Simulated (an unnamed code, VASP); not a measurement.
# TaSe2 (TaSe2 monolayer) in VASP and in the unnamed code

Contents of INCAR:

```
SYSTEM = TaSe2
PREC = Accurate
ENCUT = 520
EDIFF = 1E-6
ISMEAR = 0
SIGMA = 0.02
LREAL = .False.
LASPH = .True.
NELM = 100
ALGO = Normal
ISIF = 2
LWAVE = .False.
LCHARG = .True.
GGA = PE
LELF = .True.
LVHAR = .True.
NBANDS = 18
```

File KPOINTS:

```
regular mesh
0
Gamma
  11 11 1
  0 0 0
```

The input POSCAR:

```
TaSe2
1.0
    3.4718081248      0.0000000000      0.0000000000
   -1.7359040624      3.0066740331      0.0000000000
    0.0000000000      0.0000000000     18.3302755997
Ta Se
1 2
Direct
    0.6666666700      0.3333333300      0.5000811400
    0.3333333300      0.6666666700      0.4091591500
    0.3333333300      0.6666666700      0.5908408500
```

Input for the unnamed code:

```yaml
crystal:
  lattice:
    - [3.4718081248, 0.0, 0.0]
    - [-1.7359040624, 3.0066740331, 0.0]
    - [0.0, 0.0, 18.3302755997]
  atoms:
    - { symbol: Ta, position: [0.66666667, 0.33333333, 0.50008114] }
    - { symbol: Se, position: [0.33333333, 0.66666667, 0.40915915] }
    - { symbol: Se, position: [0.33333333, 0.66666667, 0.59084085] }
hamiltonian:
  xc: pbe
  pseudopotentials:
    kind: all_electron
    lapw: { muffin_tin_radii: { Ta: 1.244, Se: 1.064 } }
kpoints:
  mp_grid: { grid: [11, 11, 1] }
scf:
  occupations: { method: gaussian, width: 0.02 }
  convergence: { dr2_threshold: 1.0e-09 }
output:
  eigenvalues: true
  forces: true
basis:
  ecutwfc: 400
```

Alike in both runs: task single point; functional PBE; k mesh 11 × 11 × 1; occupations gaussian, width 0.02 eV; no spin polarisation.

```csv
,VASP,unnamed code
version,VASP 6.6.1,unnamed code
potentials or method,"VASP PAW PBE potentials, release 64 (Ta_pv, Se)","all-electron LAPW, scalar-relativistic"
plane-wave cutoff (eV),520,see its input
```

```csv
,VASP,unnamed code,unnamed code less VASP
gap on the k mesh at the Fermi level (eV),none,none,-
rms of the force components (eV/Å),0.078,0.066,-0.0116
```

Atom by atom the forces differ by 0.012 eV/Å (rms over components). A gap of «none» marks a metal or a gap that the smearing closes. The unnamed code ran all-electron here, so the differences hold the error of VASP's frozen core and of both bases.

The runs have no spin-orbit coupling, so splittings on Ta are missing.

Cost of the runs:

- unnamed code: 40 s of wall time on 4 threads of an Intel Xeon at 2.7 GHz, started by `dft run input.yaml --threads 4 --pin off --max-ram 10240MiB --backend cpu --events-out ev --progress --plain --runs-dir out`.

Each time is that of a single run on a shared host, so it is rough. A run may also have computed things that aren't shown. The unnamed code was a development build. These times show the scale of the cost.
